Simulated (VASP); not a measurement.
**LaSi3Ir: cell size against the level of theory**

Which functional gives the lattice of LaSi3Ir as experiment finds it, and is a dearer one worth its cost? The levels: LDA, PBEsol, r2SCAN, r2SCAN + rVV10 and SCAN. The start is a cell from a database of measured crystal structures.

Program: VASP 6.6.1. Level of theory: LDA; plane waves and PAW (La, Si, Ir), in the first sound run; inputs show where later runs differ. Results are calculated unless marked as measured.

**What experiment says.**

For LaIrSi3, BaNiSn3-type tetragonal (arc-melted polycrystal annealed at 900 C, 300 K), “Physical properties of noncentrosymmetric superconductor LaIrSi3: A muSR study” (2014, arxiv:1407.6680) gives, by powder neutron diffraction, Rietveld: lattice constant a 4.2784 ± 0.0003 Å [room-temperature value, includes thermal expansion]; lattice constant c 9.8308 ± 0.0007 Å [room-temperature value, includes thermal expansion].

This is a report of a sequence of runs, with most program output left out.

**1. The structure**

Before any relaxation, the start is as follows. The structure is tetragonal, space group I4mm (No. 107). The conventional cell has a = 4.278 Å, b = 4.278 Å, c = 9.830 Å, α = 90.00°, β = 90.00°, γ = 90.00°. La has 12 Si at 3.15 to 3.34 Å and 5 Ir at 3.39 Å nearest. Nearest to Si lie 2 Ir at 2.38 Å and 6 Si at 2.60 to 3.03 Å and 4 La at 3.17 to 3.34 Å. Nearest to Si lie 1 Ir at 2.40 Å and 4 Si at 2.60 Å and 4 La at 3.15 Å. Nearest to Ir lie 5 Si at 2.38 to 2.40 Å and 5 La at 3.39 Å. Farther neighbours are not listed.

Structure file:

```xyz
5
Lattice="-2.1390 2.1390 4.9150 2.1390 -2.1390 4.9150 2.1390 2.1390 -4.9150" Properties=species:S:1:pos:R:3 pbc="T T T"
La    0.0000    0.0000    0.0000
Si    0.0000    2.1390    2.5705
Si    2.1390    0.0000    2.5705
Si    0.0000    0.0000    4.0421
Ir    0.0000    0.0000    6.4416
```

**2. Relaxation with LDA**

The start need not lie at this functional's minimum. ISIF = 3 frees volume, shape and positions, and EDIFFG sets the threshold on forces and stress at which the search stops. LDA, the lowest rung, knows the local density alone.

File INCAR:

```
SYSTEM = LaSi3Ir
PREC = Accurate
ENCUT = 520
EDIFF = 1E-06
NELM = 100
ISMEAR = -1
SIGMA = 0.05
LREAL = .FALSE.
ALGO = Normal
GGA = CA
NBANDS = 22
LASPH = .TRUE.
LORBIT = 11
LWAVE = .FALSE.
LCHARG = .FALSE.
KPAR = 4
IBRION = 2
NSW = 60
ISIF = 3
EDIFFG = -0.01
```

File POSCAR:

```
LaSi3Ir
1.0
   -2.1390000000      2.1390000000      4.9150000000
    2.1390000000     -2.1390000000      4.9150000000
    2.1390000000      2.1390000000     -4.9150000000
La Si Ir
1 3 1
Direct
    0.0000000000      0.0000000000      0.0000000000
    0.7615000000      0.2615000000      0.5000000000
    0.2615000000      0.7615000000      0.5000000000
    0.4112000000      0.4112000000      0.0000000000
    0.6553000000      0.6553000000      0.0000000000
```

File KPOINTS:

```
Automatic mesh
0
Gamma
6 6 6
0 0 0
```

The projector-augmented-wave data sets are La, Si and Ir (PBE family, release 64).

On the command line:

```bash
mpirun -np 4 vasp_std
```

Wall time 4 min (4 MPI ranks of AMD EPYC 7R43, shared host); peak memory 1.4 GiB; 15 min of CPU time.

The k-mesh is coarse for a metal. The PAW data sets were made with PBE, though LDA sets exist; this is a small mismatch. The run keeps the 8 symmetry operations of its start, so it cannot find a distortion of lower symmetry.

The steps of the relaxation:

```tsv
step	energy less that of the first step (eV)	largest force (eV/Å)	pressure (GPa)	volume (Å³)
1	0.0000	0.3092	-3.11	89.95
2	0.0115	0.2625	4.65	85.48
3	-0.0230	0.2618	0.18	87.90
4	-0.0257	0.0355	-0.04	87.94
5	-0.0257	0.0350	-0.05	87.94
6	-0.0262	0.0223	-0.03	87.88
7	-0.0263	0.0239	-0.02	87.87
8	-0.0263	0.0147	0.03	87.85
9	-0.0263	0.0084	0.10	87.82
10	-0.0263	0.0037	0.09	87.84
11	-0.0263	0.0078	0.03	87.88
```

```tsv
conventional cell, symmetrised	before	after	change
a (Å)	4.278	4.239	-0.9 %
b (Å)	4.278	4.239	-0.9 %
c (Å)	9.830	9.779	-0.5 %
volume (Å³/atom)	17.99	17.58	-2.3 %
```

The atoms that moved most (Å, as changes of fractional coordinates times the final cell):

```tsv
atom	dx	dy	dz	length
Ir5	0.000	0.000	-0.019	0.019
Si4	0.000	0.000	0.014	0.014
La1	0.000	0.000	-0.013	0.013
Si2	0.000	0.000	0.009	0.009
Si3	0.000	0.000	0.009	0.009
```

The relaxed structure:

```xyz
5
Lattice="-2.1197 2.1197 4.8896 2.1197 -2.1197 4.8896 2.1197 2.1197 -4.8896" Properties=species:S:1:pos:R:3 pbc="T T T"
La    0.0000    0.0000   -0.0128
Si    0.0000    2.1197    2.5662
Si    2.1197    0.0000    2.5662
Si    0.0000    0.0000    4.0348
Ir    0.0000    0.0000    6.3898
```

Numbers from this step:

```
electrons                       : 32
bands                           : 22
irreducible k-points            : 30
symmetry operations             : 8
free energy (TOTEN)             : -38.28 eV
energy at zero smearing         : -38.27 eV
Fermi energy                    : 9.691 eV
pressure                        : 0.02753 GPa
metallic                        : yes
SCF cycles over all ionic steps : 71
```

It ends with a largest force of 0.008 eV/Å and a pressure of 0.03 GPa. The volume lies -2.3 % from that of the database's start, which holds the thermal and zero-point expansion of its experiment. The conventional cell has a = 4.239 and c = 9.779 Å.

**3. Relaxation with PBEsol**

This step: PBEsol; plane waves and PAW (La, Si, Ir) (VASP 6.6.1).

PBEsol restores the gradient expansion of exchange and is tuned for the cells of solids.

Changes to INCAR since step 2:

```diff
@@ -9,3 +9,3 @@
 ALGO = Normal
-GGA = CA
+GGA = PS
 NBANDS = 22
```

POSCAR is that of step 2.

KPOINTS is that of step 2.

On the command line:

```bash
mpirun -np 4 vasp_std
```

Elapsed: 3.8 min, on 4 MPI ranks; peak memory 1.6 GiB; 15 min of CPU time.

The PAW data sets were made with PBE, which is usual practice but a small mismatch for other functionals.

Step by step:

```tsv
step	energy less that of the first step (eV)	largest force (eV/Å)	pressure (GPa)	volume (Å³)
1	0.0000	0.3535	-1.54	89.95
2	-0.0027	0.1352	2.02	87.72
3	-0.0091	0.1981	0.34	88.72
4	-0.0110	0.0531	-0.09	88.90
5	-0.0110	0.0384	-0.07	88.89
6	-0.0115	0.0222	-0.01	88.82
7	-0.0115	0.0225	0.01	88.81
8	-0.0115	0.0158	0.01	88.82
9	-0.0116	0.0049	-0.02	88.86
```

```tsv
conventional cell, symmetrised	before	after	change
a (Å)	4.278	4.254	-0.6 %
b (Å)	4.278	4.254	-0.6 %
c (Å)	9.830	9.822	-0.1 %
volume (Å³/atom)	17.99	17.77	-1.2 %
```

The atoms that moved most (Å, as changes of fractional coordinates times the final cell):

```tsv
atom	dx	dy	dz	length
Ir5	0.000	0.000	-0.018	0.018
Si4	0.000	0.000	0.014	0.014
La1	0.000	0.000	-0.012	0.012
Si2	0.000	0.000	0.008	0.008
Si3	0.000	0.000	0.008	0.008
```

The relaxed structure:

```cif
data_structure
_symmetry_space_group_name_H-M 'P 1'
_symmetry_Int_Tables_number 1
_cell_length_a 5.7588
_cell_length_b 5.7588
_cell_length_c 5.7588
_cell_angle_alpha 136.650
_cell_angle_beta 136.650
_cell_angle_gamma 62.977
_cell_volume 88.86
loop_
_atom_site_label
_atom_site_type_symbol
_atom_site_fract_x
_atom_site_fract_y
_atom_site_fract_z
_atom_site_occupancy
La1 La 0.99879 0.99879 0.00000 1
Si2 Si 0.76234 0.26234 0.50000 1
Si3 Si 0.26234 0.76234 0.50000 1
Si4 Si 0.41261 0.41261 0.00000 1
Ir5 Ir 0.65343 0.65343 0.00000 1
```

This step gave:

- free energy (TOTEN): -37.00 eV
- energy at zero smearing: -37.00 eV
- Fermi energy: 9.661 eV
- pressure: -0.01586 GPa
- SCF cycles over all ionic steps: 66

It ends at 17.77 Å³/atom, -1.2 % from the start, with -0.02 GPa left. The conventional cell has a = 4.254 and c = 9.822 Å.

**4. Relaxation with r2SCAN**

This step: r2SCAN; plane waves and PAW (La, Si, Ir) (VASP 6.6.1).

r2SCAN adds the kinetic-energy density, costs more than a GGA and is run with LASPH.

Changes to INCAR since step 3:

```diff
@@ -9,5 +9,5 @@
 ALGO = Normal
-GGA = PS
+METAGGA = R2SCAN
+LASPH = .TRUE.
 NBANDS = 22
-LASPH = .TRUE.
 LORBIT = 11
```

POSCAR is that of step 3.

KPOINTS is that of step 3.

On the command line:

```bash
mpirun -np 4 vasp_std
```

Run time: 28 min. Hardware: 4 MPI ranks; peak memory 1.6 GiB.

Step by step:

```tsv
step	energy less that of the first step (eV)	largest force (eV/Å)	pressure (GPa)	volume (Å³)
1	0.0000	0.3628	1.21	89.95
2	-0.0003	0.1516	-1.72	91.74
3	-0.0059	0.1345	-0.31	90.85
4	-0.0072	0.0494	0.04	90.61
5	-0.0072	0.0448	0.06	90.59
6	-0.0076	0.0310	0.05	90.61
7	-0.0077	0.0298	0.04	90.61
8	-0.0077	0.0201	0.02	90.63
9	-0.0077	0.0315	0.03	90.62
10	-0.0077	0.0266	0.03	90.62
11	-0.0078	0.0127	-0.03	90.67
12	-0.0078	0.0115	-0.04	90.69
13	-0.0079	0.0095	-0.08	90.73
14	-0.0079	0.0107	-0.06	90.71
15	-0.0078	0.0091	0.12	90.62
16	-0.0079	0.0031	0.01	90.67
```

```tsv
conventional cell, symmetrised	before	after	change
a (Å)	4.278	4.284	+0.1 %
b (Å)	4.278	4.284	+0.1 %
c (Å)	9.830	9.883	+0.5 %
volume (Å³/atom)	17.99	18.13	+0.8 %
```

The atoms that moved most (Å, as changes of fractional coordinates times the final cell):

```tsv
atom	dx	dy	dz	length
Si4	0.000	0.000	0.018	0.018
La1	0.000	0.000	-0.016	0.016
Ir5	0.000	0.000	-0.012	0.012
```

The relaxed structure:

```
La Si Ir
1.0
    -2.14176    2.14176    4.94156
     2.14176   -2.14176    4.94156
     2.14176    2.14176   -4.94156
La Si Ir
1 3 1
Direct
  0.99839 0.99839 0.00000
  0.76200 0.26200 0.50000
  0.26200 0.76200 0.50000
  0.41306 0.41306 0.00000
  0.65405 0.65405 0.00000
```

It ends at 18.13 Å³/atom, +0.8 % from the start, with 0.01 GPa left. The conventional cell has a = 4.284 and c = 9.883 Å.

**5. Relaxation with r2SCAN + rVV10**

This step: r2SCAN with rVV10; plane waves and PAW (La, Si, Ir) (VASP 6.6.1).

LUSE_VDW switches on a nonlocal correlation term for dispersion.

Changes to INCAR since step 4:

```diff
@@ -10,2 +10,6 @@
 METAGGA = R2SCAN
+LUSE_VDW = .TRUE.
+IVDW_NL = 2
+BPARAM = 11.95
+CPARAM = 0.0093
 LASPH = .TRUE.
```

POSCAR is that of step 4.

KPOINTS is that of step 4.

On the command line:

```bash
mpirun -np 4 vasp_std
```

Elapsed: 28 min, on 4 MPI ranks; peak memory 3 GiB.

The steps of the relaxation:

```tsv
step	energy less that of the first step (eV)	largest force (eV/Å)	pressure (GPa)	volume (Å³)
1	0.0000	0.3788	0.46	89.95
2	-0.0035	0.0973	-0.80	90.63
3	-0.0044	0.0746	-0.43	90.42
4	-0.0052	0.0543	0.25	89.96
5	-0.0053	0.0345	0.11	90.07
6	-0.0056	0.0257	0.05	90.10
7	-0.0057	0.0229	0.01	90.11
8	-0.0057	0.0264	0.02	90.11
9	-0.0057	0.0100	0.00	90.13
10	-0.0057	0.0061	-0.01	90.15
```

```tsv
conventional cell, symmetrised	before	after	change
a (Å)	4.278	4.275	-0.1 %
b (Å)	4.278	4.275	-0.1 %
c (Å)	9.830	9.864	+0.3 %
volume (Å³/atom)	17.99	18.03	+0.2 %
```

The atoms that moved most (Å, as changes of fractional coordinates times the final cell):

```tsv
atom	dx	dy	dz	length
Ir5	0.000	0.000	-0.016	0.016
Si4	0.000	0.000	0.014	0.014
La1	0.000	0.000	-0.011	0.011
Si2	0.000	0.000	0.006	0.006
Si3	0.000	0.000	0.006	0.006
```

The relaxed structure:

```xyz
5
Lattice="-2.1377 2.1377 4.9318 2.1377 -2.1377 4.9318 2.1377 2.1377 -4.9318" Properties=species:S:1:pos:R:3 pbc="T T T"
La    0.0000    0.0000   -0.0106
Si    0.0000    2.1377    2.5856
Si    2.1377    0.0000    2.5856
Si    0.0000    0.0000    4.0698
Ir    0.0000    0.0000    6.4477
```

It ends at 18.03 Å³/atom, +0.2 % from the start, with -0.01 GPa left. The conventional cell has a = 4.275 and c = 9.864 Å. Against plain r2SCAN, the dispersion term moves a by -0.2 % and c by -0.2 %.

**6. Relaxation with SCAN**

This step: SCAN; plane waves and PAW (La, Si, Ir) (VASP 6.6.1).

SCAN adds the kinetic-energy density; it is numerically more delicate than r2SCAN.

Changes to INCAR since step 5:

```diff
@@ -9,7 +9,3 @@
 ALGO = Normal
-METAGGA = R2SCAN
-LUSE_VDW = .TRUE.
-IVDW_NL = 2
-BPARAM = 11.95
-CPARAM = 0.0093
+METAGGA = SCAN
 LASPH = .TRUE.
```

POSCAR is that of step 5.

KPOINTS is that of step 5.

On the command line:

```bash
mpirun -np 4 vasp_std
```

The job ended after 17 min (4 MPI ranks; peak memory 1.7 GiB).

It ends at 17.80 Å³/atom, -1.1 % from the start, with -0.01 GPa left. The conventional cell has a = 4.257 and c = 9.819 Å.

**7. The cells as a table**

This step: relaxed cells at several levels; plane waves and PAW (VASP 6.6.1).

No new run; the numbers come from the runs before.

Lengths are those of the conventional cell; cost is the wall time of each run, as given at its step, times its ranks, without the set-up around it. Results by level, by row:

```tsv
level	volume (Å³/atom)	change from the start (%)	a (Å)	c (Å)	cost (core minutes)
LDA	17.58	-2.3	4.239	9.779	15.9
PBEsol	17.77	-1.2	4.254	9.822	15.1
r2SCAN	18.13	0.8	4.284	9.883	110
r2SCAN + rVV10	18.03	0.2	4.275	9.864	112
SCAN	17.8	-1.1	4.257	9.819	69.9
```

**8. Results**

| Quantity | Value |
| --- | --- |
| volume, LDA | 17.58 Å³/atom |
| volume, PBEsol | 17.77 Å³/atom |
| volume, r2SCAN | 18.13 Å³/atom |
| volume, r2SCAN + rVV10 | 18.03 Å³/atom |
| volume, SCAN | 17.80 Å³/atom |

For LaSi3Ir the levels give volumes between 17.58 Å³/atom (LDA) and 18.13 Å³/atom (r2SCAN), a spread of 3.2 %, while the cost of the finished runs spans a factor of 7.4. Within 1 % of experiment on every length: LDA, PBEsol, r2SCAN, r2SCAN + rVV10 and SCAN. The nearest, r2SCAN + rVV10, took 7.4 times the core time of PBEsol and lowers the largest miss from 0.57 to 0.33 %. Thermal and zero-point expansion, often some tenths of a per cent in length, bear on this order: with the measured lengths lowered by an assumed 0.4 % the nearest becomes SCAN. The costs hold the number of ionic steps as well as the price of the functional. Adding rVV10 to r2SCAN changes the volume by -0.6 % (a by -0.2 % and c by -0.2 %). Within 0.02 Å all end in space group I4mm; the runs can't lower the symmetry of the start. The k-sampling is coarse for a metal, so the Fermi level, pressures and the shape of the cell carry errors. Spin-orbit coupling is left out. Each is a single relaxation on the plane waves of the start cell, so larger changes of volume carry a basis-set error that was not tested here.

Computed beside measured:

| quantity | measured | LDA | PBEsol | r2SCAN | r2SCAN + rVV10 | SCAN |
| --- | --- | --- | --- | --- | --- | --- |
| lattice constant a (Å) | 4.2784 | 4.239 (-0.9 %) | 4.254 (-0.6 %) | 4.284 (+0.1 %) | 4.275 (-0.1 %) | 4.257 (-0.5 %) |
| lattice constant c (Å) | 9.8308 | 9.779 (-0.5 %) | 9.822 (-0.1 %) | 9.883 (+0.5 %) | 9.864 (+0.3 %) | 9.819 (-0.1 %) |

Measured values from arxiv:1407.6680 (2014).

How well it matches: For the lattice constant a, of the levels listed nearest comes r2SCAN + rVV10 (-0.1 %, good agreement) and farthest LDA (-0.9 %, fair agreement). For the lattice constant c, of the levels listed nearest comes PBEsol (-0.1 %, good agreement) and farthest r2SCAN (+0.5 %, good agreement). The grades are ours: good and fair within 0.7 and 1.5 % for the lattice constant a and 0.8 and 2 % for the lattice constant c. Zero-point motion and thermal expansion (measured at up to 300 K) are not in the computed lattice constants.

[Lines on the potential files, build, host, timing and source positions are cut from VASP's logs without a mark.]

[Logs are printed without paths, hosts, clocks, repeated set-up lines and the standing remarks that a program may print on its own settings, such as how far it seeks lower states.]

[Hosts, paths, dates, database ids (printed as entryN), source tags and the programs' standing remarks are cut or masked in the printed files.]

[A measured line is paired with the nearest computed mode of its activity, which favours agreement.]

[In band tables of VASP the shares of atoms and orbitals are scaled to a sum of 1 inside the atoms' spheres.]
